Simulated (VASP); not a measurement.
# ZnIn2O4 (Fd-3m) in VASP: notebook

ZnIn2O4 is run at these levels: r2SCAN; tasks: single point.

All numbers are computed with VASP 6.6.1; they aren't measurements. Logs are shortened: lines on timing, memory, paths and dates and some standing lists are left out, and cuts for length are marked.

## Step 1: The cell of the first run

It takes space group Fd-3m (No. 227, cubic). Conventional cell: a = 8.743 Å, b = 8.743 Å, c = 8.743 Å, α = 90.00°, β = 90.00°, γ = 90.00°. Within 2.6 Å of Zn (site symmetry -43m) lie 4 O at 1.97 Å. In (site symmetry -3m) has 6 O at 2.14 Å within 2.8 Å. O (site symmetry 3m) has 1 Zn at 1.97 Å and 3 In at 2.14 Å within 2.6 Å.

## Step 2: Single point, r2SCAN (volume scaled by 0.94, then relaxed in part)

File POSCAR:

```
ZnIn2O4
1.0
    0.0000000000      4.3714282068      4.3714282068
    4.3714282068      0.0000000000      4.3714282068
    4.3714282068      4.3714282068      0.0000000000
Zn In O
2 4 8
Direct
    0.2500000000      0.2500000000      0.2500000000
    0.0000000000      0.0000000000      0.0000000000
    0.6250000000      0.6250000000      0.1250000000
    0.6250000000      0.1250000000      0.6250000000
    0.1250000000      0.6250000000      0.6250000000
    0.6250000000      0.6250000000      0.6250000000
    0.3798982804      0.3798982804      0.3798982804
    0.8603051587      0.3798982804      0.3798982804
    0.3798982804      0.8603051587      0.3798982804
    0.3798982804      0.3798982804      0.8603051587
    0.8701017196      0.8701017196      0.3896948413
    0.8701017196      0.3896948413      0.8701017196
    0.8701017196      0.8701017196      0.8701017196
    0.3896948413      0.8701017196      0.8701017196
```

File INCAR.step1:

```
PREC     = Accurate       # precision mode
ENCUT    = 520            # plane-wave cutoff, eV
ISMEAR   = 0              # smearing method
SIGMA    = 0.02           # smearing width, eV
LREAL    = F              # projectors in reciprocal space
LASPH    = T              # aspherical terms in the spheres
NELM     = 80             # most SCF steps
NBANDS   = 75             # bands
GGA      = PE             # functional
ALGO     = Normal         # electronic algorithm
EDIFF    = 1E-4           # SCF threshold, eV
LWAVE    = T              # write WAVECAR
LCHARG   = F              # write CHGCAR
```

File INCAR.step2:

```
PREC     = Accurate       # precision mode
ENCUT    = 520            # plane-wave cutoff, eV
EDIFF    = 1E-6           # SCF threshold, eV
ISMEAR   = 0              # smearing method
SIGMA    = 0.02           # smearing width, eV
LREAL    = F              # projectors in reciprocal space
LASPH    = T              # aspherical terms in the spheres
NELM     = 80             # most SCF steps
ALGO     = Normal         # electronic algorithm
ISIF     = 2              # what is computed and relaxed
LWAVE    = F              # write WAVECAR
LCHARG   = T              # write CHGCAR
METAGGA  = R2SCAN         # meta-GGA
LMIXTAU  = T            
LELF     = T              # ELF
LVHAR    = T            
NBANDS   = 75             # bands
ISTART   = 1
```

File KPOINTS:

```
Automatic mesh
0
Gamma
  6 6 6
```

Potentials or basis: VASP PAW PBE potentials, release 64 (Zn, In_d, O).

The run is started by

```console
$ cat potpaw_PBE.64/Zn/POTCAR potpaw_PBE.64/In_d/POTCAR potpaw_PBE.64/O/POTCAR > POTCAR
$ cp INCAR.step1 INCAR
$ mpirun -np 1 vasp_std > vasp.out
$ cp INCAR.step2 INCAR
$ mpirun -np 1 vasp_std > vasp.out
```

OUTCAR:

```text
PREC = Accurate
   ENCUT = 520
   EDIFF = 1E-6
   ISMEAR = 0
   LREAL = F
   LASPH = T
   NELM = 80
   ISIF = 2
   METAGGA = R2SCAN
   ISTART = 1

 ion  position               nearest neighbor table
   1  0.250  0.250  0.250-   7 1.97  10 1.97   9 1.97   8 1.97
   2  0.000  0.000  0.000-  13 1.97  11 1.97  12 1.97  14 1.97
   3  0.625  0.625  0.125-   8 2.14   9 2.14  12 2.14  14 2.14  13 2.14   7 2.14   6 3.09   4 3.09
                             5 3.09   6 3.09   4 3.09   5 3.09
   4  0.625  0.125  0.625-   8 2.14  10 2.14  11 2.14  14 2.14  13 2.14   7 2.14   6 3.09   3 3.09
                             3 3.09   5 3.09   6 3.09   5 3.09
   5  0.125  0.625  0.625-   9 2.14  10 2.14  11 2.14  12 2.14   7 2.14  13 2.14   6 3.09   3 3.09
                             4 3.09   3 3.09   4 3.09   6 3.09
   6  0.625  0.625  0.625-   8 2.14   9 2.14  10 2.14  11 2.14  12 2.14  14 2.14   3 3.09   4 3.09
                             5 3.09   3 3.09   4 3.09   5 3.09
   7  0.380  0.380  0.380-   1 1.97   3 2.14   4 2.14   5 2.14
   8  0.860  0.380  0.380-   1 1.97   3 2.14   4 2.14   6 2.14
   9  0.380  0.860  0.380-   1 1.97   3 2.14   5 2.14   6 2.14
  10  0.380  0.380  0.860-   1 1.97   4 2.14   5 2.14   6 2.14
  11  0.870  0.870  0.390-   2 1.97   4 2.14   5 2.14   6 2.14
  12  0.870  0.390  0.870-   2 1.97   3 2.14   5 2.14   6 2.14
  13  0.870  0.870  0.870-   2 1.97   3 2.14   4 2.14   5 2.14
  14  0.390  0.870  0.870-   2 1.97   3 2.14   4 2.14   6 2.14

  LATTYP: Found a face centered cubic cell.
 ALAT       =     8.7428564136

  Lattice vectors:

 A1 = (   0.0000000000,   4.3714282068,   4.3714282068)
 A2 = (   4.3714282068,   0.0000000000,   4.3714282068)
 A3 = (   4.3714282068,   4.3714282068,   0.0000000000)

Analysis of symmetry for initial positions (statically):
=====================================================================
 Subroutine PRICEL returns:
 Original cell was already a primitive cell.

 Routine SETGRP: Setting up the symmetry group for a
 face centered cubic supercell.

 Subroutine GETGRP returns: Found 48 space group operations
 (whereof 24 operations were pure point group operations)
 out of a pool of 48 trial point group operations.

The static configuration has the point symmetry T_d .
 The point group associated with its full space group is O_h .

Analysis of symmetry for dynamics (positions and initial velocities):
=====================================================================
 Subroutine PRICEL returns:
 Original cell was already a primitive cell.

 Routine SETGRP: Setting up the symmetry group for a
 face centered cubic supercell.

 Subroutine GETGRP returns: Found 48 space group operations
 (whereof 24 operations were pure point group operations)
 out of a pool of 48 trial point group operations.

The dynamic configuration has the point symmetry T_d .
 The point group associated with its full space group is O_h .

 Subroutine INISYM returns: Found 48 space group operations
 (whereof 24 operations are pure point group operations),
 and found     1 'primitive' translations

----------------------------------------------------------------------------------------

                                     Primitive cell

  volume of cell :     167.0706

  direct lattice vectors                    reciprocal lattice vectors
     0.000000000  4.371428207  4.371428207    -0.114379095  0.114379095  0.114379095
     4.371428207  0.000000000  4.371428207     0.114379095 -0.114379095  0.114379095
     4.371428207  4.371428207  0.000000000     0.114379095  0.114379095 -0.114379095

  length of vectors
     6.182133057  6.182133057  6.182133057     0.198110403  0.198110403  0.198110403

  position of ions in fractional coordinates (direct lattice)
     0.250000000  0.250000000  0.250000000
     0.000000000  0.000000000  0.000000000
     0.625000000  0.625000000  0.125000000
     0.625000000  0.125000000  0.625000000
     0.125000000  0.625000000  0.625000000
     0.625000000  0.625000000  0.625000000
     0.379898280  0.379898280  0.379898280
     0.860305159  0.379898280  0.379898280
     0.379898280  0.860305159  0.379898280
     0.379898280  0.379898280  0.860305159
     0.870101720  0.870101720  0.389694841
     0.870101720  0.389694841  0.870101720
     0.870101720  0.870101720  0.870101720
     0.389694841  0.870101720  0.870101720

  ion indices of the primitive-cell ions
   primitive index   ion index
                 1           1
                 2           2
                 3           3
                 4           4
                 5           5
                 6           6
                 7           7
                 8           8
                 9           9
                10          10
                11          11
                12          12
                13          13
                14          14

----------------------------------------------------------------------------------------

 KPOINTS: Automatic mesh

Automatic generation of k-mesh.
 Grid dimensions read from file:
 generate k-points for:    6    6    6

 Generating k-lattice:

  Cartesian coordinates                     Fractional coordinates (reciprocal lattice)
    -0.019063182  0.019063182  0.019063182     0.166666667  0.000000000  0.000000000
     0.019063182 -0.019063182  0.019063182     0.000000000  0.166666667  0.000000000
     0.019063182  0.019063182 -0.019063182     0.000000000  0.000000000  0.166666667

  Length of vectors
     0.033018401  0.033018401  0.033018401

  Shift w.r.t. Gamma in fractional coordinates (k-lattice)
     0.000000000  0.000000000  0.000000000

 Subroutine IBZKPT returns following result:
 ===========================================

 Found     16 irreducible k-points:

 Following reciprocal coordinates:
            Coordinates               Weight
  0.000000  0.000000  0.000000      1.000000
  0.166667  0.000000  0.000000      8.000000
  0.333333  0.000000  0.000000      8.000000
  0.500000  0.000000  0.000000      4.000000
  0.166667  0.166667  0.000000      6.000000
  0.333333  0.166667  0.000000     24.000000
[... 8 lines left out ...]
 -0.333333  0.333333  0.166667     24.000000
 -0.333333  0.500000  0.166667     12.000000
   k-points           NKPTS =     16   k-points in BZ     NKDIM =     16   number of bands    NBANDS=     75
   number of dos      NEDOS =    301   number of ions     NIONS =     14
   total plane-waves  NPLWV = 110592
   dimension x,y,z NGX =    48 NGY =   48 NGZ =   48
   dimension x,y,z NGXF=    96 NGYF=   96 NGZF=   96
   ions per type =               2   4   8
   NGX,Y,Z   is equivalent  to a cutoff of  12.91, 12.91, 12.91 a.u.
   NGXF,Y,Z  is equivalent  to a cutoff of  25.82, 25.82, 25.82 a.u.
 SYSTEM =  unknown system
   PREC   = accura    normal or accurate (medium, high low for compatibility)
   ISTART =      1    job   : 0-new  1-cont  2-samecut
   ICHARG =      0    charge: 1-file 2-atom 10-const
   ISPIN  =      1    spin polarized calculation?
   LNONCOLLINEAR =      F non collinear calculations
   LSORBIT =      F    spin-orbit coupling
   LASPH  =      T    aspherical Exc in radial PAW
   ENCUT  =  520.0 eV  38.22 Ry    6.18 a.u.  11.49 11.49 11.49*2*pi/ulx,y,z
   NELM   =     80;   NELMIN=  2; NELMDL=  0     # of ELM steps
   EDIFF  = 0.1E-05   stopping-criterion for ELM
   LREAL  =      F    real-space projection
   EDIFFG = 0.1E-04   stopping-criterion for IOM
   NSW    =      0    number of steps for IOM
   IBRION =     -1    ionic relax: 0-MD 1-quasi-New 2-CG
   NFREE  =      0    steps in history (QN), initial steepest desc. (CG)
   ISIF   =      2    stress and relaxation
   ISYM   =      2    0-nonsym 1-usesym 2-fastsym
   POTIM  = 0.5000    time-step for ionic-motion
   TEBEG  =    0.0;   TEEND  =   0.0 temperature during run
   PSTRESS=    0.0 pullay stress
   NELECT =     124.0000    total number of electrons
   NUPDOWN=      -1.0000    fix difference up-down
   EMIN   =  10.00;   EMAX   =-10.00  energy-range for DOS
   EFERMI =   0.00;   METHOD = LEGACY
   ISMEAR =     0;   SIGMA  =   0.02  broadening in eV -4-tet -1-fermi 0-gaus
   EFERMI_NEDOS =   21; number of points for ismear=-14 and -15
   IALGO  =     38    algorithm
   IMIX   =      4    mixing-type and parameters
     AMIX     =   0.40;   BMIX     =  1.00
     AMIX_MAG =   1.60;   BMIX_MAG =  1.00
  volume/ion in A,a.u.               =      11.93        80.53
  Fermi-wavevector in a.u.,A,eV,Ry     =   1.482229  2.801007 29.892048  2.197004
  Thomas-Fermi vector in A             =   2.596041
   LORBIT       =      0    0 simple, 1 ext, 2 COOP (PROOUT), +10 PAW based schemes
   METAGGA = R2SCAN    functional components
   LHFCALC =     F    Hartree Fock is set to
   AEXX    =    0.0000 exact exchange contribution
   IVDW    =     0    specifies the selected vdW correction
   LEPSILON=     F    determine dielectric tensor
   LRPA    =     F    only Hartree local field effects (RPA)
 non-spin polarized calculation
 Gauss-broadening in eV      SIGMA  =   0.02
  energy-cutoff  :      520.00
  volume of cell :      167.07
 maximum number of plane-waves:      4573
 NGX is ok and might be reduce to    48
   NGX = 23   NGY = 23   NGZ = 23

 number of electron     124.0000027 magnetization

 Free energy of the ion-electron system (eV)
  ---------------------------------------------------
  ext. energy  EPLUGINS =         0.00000000
  ---------------------------------------------------
  free energy    TOTEN  =      -180.08124941 eV

  energy without entropy =     -180.08124941  energy(sigma->0) =     -180.08124941

 E-fermi :   4.5646     XC(G=0): -12.0688

 val. band max:        4.3921749883   @ k =   0.5000   0.0000   0.0000
 cond. band min:       6.6088052388   @ k =   0.0000   0.0000   0.0000
 fundamental gap:      2.2166302505
 Fermi energy:         4.5645810823

 k-point     1 :       0.0000    0.0000    0.0000
  band No.  band energies     occupation
      1     -14.6658      2.00000
      2     -13.9407      2.00000
      3     -13.9407      2.00000
      4     -13.9407      2.00000
      5     -13.5486      2.00000
      6     -13.4008      2.00000
[... 66 lines left out ...]
     73      15.1055      0.00000
     74      15.1055      0.00000
[... 1153 lines left out ...]
     73      15.3124      0.00000
     74      15.3124      0.00000
 [bands above 74 left out]

------------------------ aborting loop because EDIFF is reached ----------------------------------------

  FORCE on cell =-STRESS in cart. coord.  units (eV):
  Direction    XX          YY          ZZ          XY          YZ          ZX
  --------------------------------------------------------------------------------------
  -------------------------------------------------------------------------------------
  Total       13.1284597     13.1284597     13.1284597      0.0000000     -0.0000000      0.0000000
  in kB      125.8995883    125.8995883    125.8995883      0.0000000     -0.0000000      0.0000000
  external PRESSURE =     125.8995883 kB  Pullay stress =       0.0000000 kB

 VOLUME and BASIS-vectors are now :
 -----------------------------------------------------------------------------
  energy-cutoff  :      520.00
  volume of cell :      167.07
      direct lattice vectors                 reciprocal lattice vectors
     0.000000000  4.371428207  4.371428207    -0.114379095  0.114379095  0.114379095
     4.371428207  0.000000000  4.371428207     0.114379095 -0.114379095  0.114379095
     4.371428207  4.371428207  0.000000000     0.114379095  0.114379095 -0.114379095

 POSITION                                       TOTAL-FORCE (eV/Angst)
 -----------------------------------------------------------------------------------
      2.18571      2.18571      2.18571         0.000000      0.000000      0.000000
      0.00000      0.00000      0.00000        -0.000000      0.000000      0.000000
      3.27857      3.27857      5.46429         0.000000      0.000000      0.000000
      3.27857      5.46429      3.27857        -0.000000      0.000000      0.000000
      5.46429      3.27857      3.27857        -0.000000      0.000000      0.000000
      5.46429      5.46429      5.46429        -0.000000      0.000000      0.000000
      3.32140      3.32140      3.32140        -0.028382     -0.028382     -0.028382
      3.32140      5.42146      5.42146        -0.028382      0.028382      0.028382
      5.42146      3.32140      5.42146         0.028382     -0.028382      0.028382
      5.42146      5.42146      3.32140         0.028382      0.028382     -0.028382
      5.50711      5.50711      7.60717        -0.028382     -0.028382      0.028382
      5.50711      7.60717      5.50711        -0.028382      0.028382     -0.028382
      7.60717      7.60717      7.60717         0.028382      0.028382      0.028382
      7.60717      5.50711      5.50711         0.028382     -0.028382     -0.028382
 -----------------------------------------------------------------------------------
    total drift:                               -0.000000     -0.000000     -0.000000

  FREE ENERGIE OF THE ION-ELECTRON SYSTEM (eV)
  ---------------------------------------------------
  free  energy   TOTEN  =      -180.0812494057 eV

  energy  without entropy=     -180.0812494057  energy(sigma->0) =     -180.08124941
```

Wall time 15 min (1 thread of Intel Xeon Platinum 8259CL at 2.50GHz (Skylake/Cascade Lake), shared host); peak memory 0.46 GiB.

What came out:

- Free energy: -180.0812 eV
- Pressure: 12.6 GPa
- Largest force: 0.049 eV/Å
- Band gap on the k mesh: 2.22 eV, indirect (least direct gap 2.24 eV)

Forces in eV/Å, atoms in the order of the input:
```
Zn   0.000  0.000  0.000
Zn   0.000  0.000  0.000
In   0.000  0.000  0.000
In   0.000  0.000  0.000
In   0.000  0.000  0.000
In   0.000  0.000  0.000
O   -0.028 -0.028 -0.028
O   -0.028  0.028  0.028
O    0.028 -0.028  0.028
O    0.028  0.028 -0.028
O   -0.028 -0.028  0.028
O   -0.028  0.028 -0.028
O    0.028  0.028  0.028
O    0.028 -0.028 -0.028
```

Caveat: the PAW data sets were made with another functional, which shifts forces and pressure a little; spin-orbit coupling is left out, which moves the levels of the heavy elements. A k mesh can miss the band edges.

## Step 3: Single point, r2SCAN (volume scaled by 0.97, then relaxed in part)

File POSCAR:

```
ZnIn2O4
1.0
    0.0000000000      4.4174466223      4.4174466223
    4.4174466223      0.0000000000      4.4174466223
    4.4174466223      4.4174466223      0.0000000000
Zn In O
2 4 8
Direct
    0.2500000000      0.2500000000      0.2500000000
    0.0000000000      0.0000000000      0.0000000000
    0.6250000000      0.6250000000      0.1250000000
    0.6250000000      0.1250000000      0.6250000000
    0.1250000000      0.6250000000      0.6250000000
    0.6250000000      0.6250000000      0.6250000000
    0.3804292502      0.3804292502      0.3804292502
    0.8587122495      0.3804292502      0.3804292502
    0.3804292502      0.8587122495      0.3804292502
    0.3804292502      0.3804292502      0.8587122495
    0.8695707498      0.8695707498      0.3912877505
    0.8695707498      0.3912877505      0.8695707498
    0.8695707498      0.8695707498      0.8695707498
    0.3912877505      0.8695707498      0.8695707498
```

File INCAR.step1:

```
SYSTEM = ZnIn2O4
  ALGO = Normal
  EDIFF = 1E-4
  ENCUT = 520
  GGA = PE
  ISMEAR = 0
  LASPH = .True.
  LCHARG = .False.
  LREAL = .False.
  LWAVE = .True.
  NBANDS = 75
  NELM = 100
  PREC = Accurate
  SIGMA = 0.02
```

File INCAR.step2:

```
SYSTEM = ZnIn2O4
  ALGO = Normal
  EDIFF = 1E-6
  ENCUT = 520
  ISIF = 2
  ISMEAR = 0
  ISTART = 1
  LASPH = .True.
  LCHARG = .False.
  LMIXTAU = .True.
  LREAL = .False.
  LWAVE = .False.
  METAGGA = R2SCAN
  NBANDS = 75
  NELM = 100
  PREC = Accurate
  SIGMA = 0.02
```

File KPOINTS:

```
k-points
0
Gamma
  6 6 6
  0 0 0
```

Potentials or basis: VASP PAW PBE potentials, release 64 (Zn, In_d, O).

The run is started by

```console
$ cat potpaw_PBE.64/Zn/POTCAR potpaw_PBE.64/In_d/POTCAR potpaw_PBE.64/O/POTCAR > POTCAR
$ cp INCAR.step1 INCAR
$ mpirun -np 1 vasp_std > vasp.out
$ cp INCAR.step2 INCAR
$ mpirun -np 1 vasp_std > vasp.out
```

Run time: 15 min. Hardware: 1 thread of Intel Xeon Platinum 8259CL at 2.50GHz (Skylake/Cascade Lake), shared host; peak memory 0.46 GiB.

The run converged. Its results:

```
Free energy            : -180.3952 eV
Pressure               : 6.3 GPa
Largest force          : 0.052 eV/Å
Band gap on the k mesh : 2.07 eV, indirect (least direct gap 2.09 eV)
```

Forces on the atoms (eV/Å):
```
Zn   0.000  0.000  0.000
Zn   0.000  0.000  0.000
In   0.000  0.000  0.000
In   0.000  0.000  0.000
In   0.000  0.000  0.000
In   0.000  0.000  0.000
O   -0.030 -0.030 -0.030
O   -0.030  0.030  0.030
O    0.030 -0.030  0.030
O    0.030  0.030 -0.030
O   -0.030 -0.030  0.030
O   -0.030  0.030 -0.030
O    0.030  0.030  0.030
O    0.030 -0.030 -0.030
```

Levels at points of the mesh, in eV from the valence-band top:
```csv
k point,band 59,band 60,band 61,band 62,band 63,band 64,band 65,band 66
"(0.00, 0.00, 0.00)",-0.18,-0.18,-0.02,-0.02,2.07,5.69,6.42,6.42
"(0.50, 0.00, 0.00)",-0.41,-0.41,0.00,0.00,4.78,5.13,7.52,7.52
"(0.50, 0.50, 0.00)",-0.32,-0.32,-0.14,-0.14,5.67,5.67,7.52,7.52
```

Caveat: the PAW data sets were made with another functional, which shifts forces and pressure a little; spin-orbit coupling is left out, which moves the levels of the heavy elements.
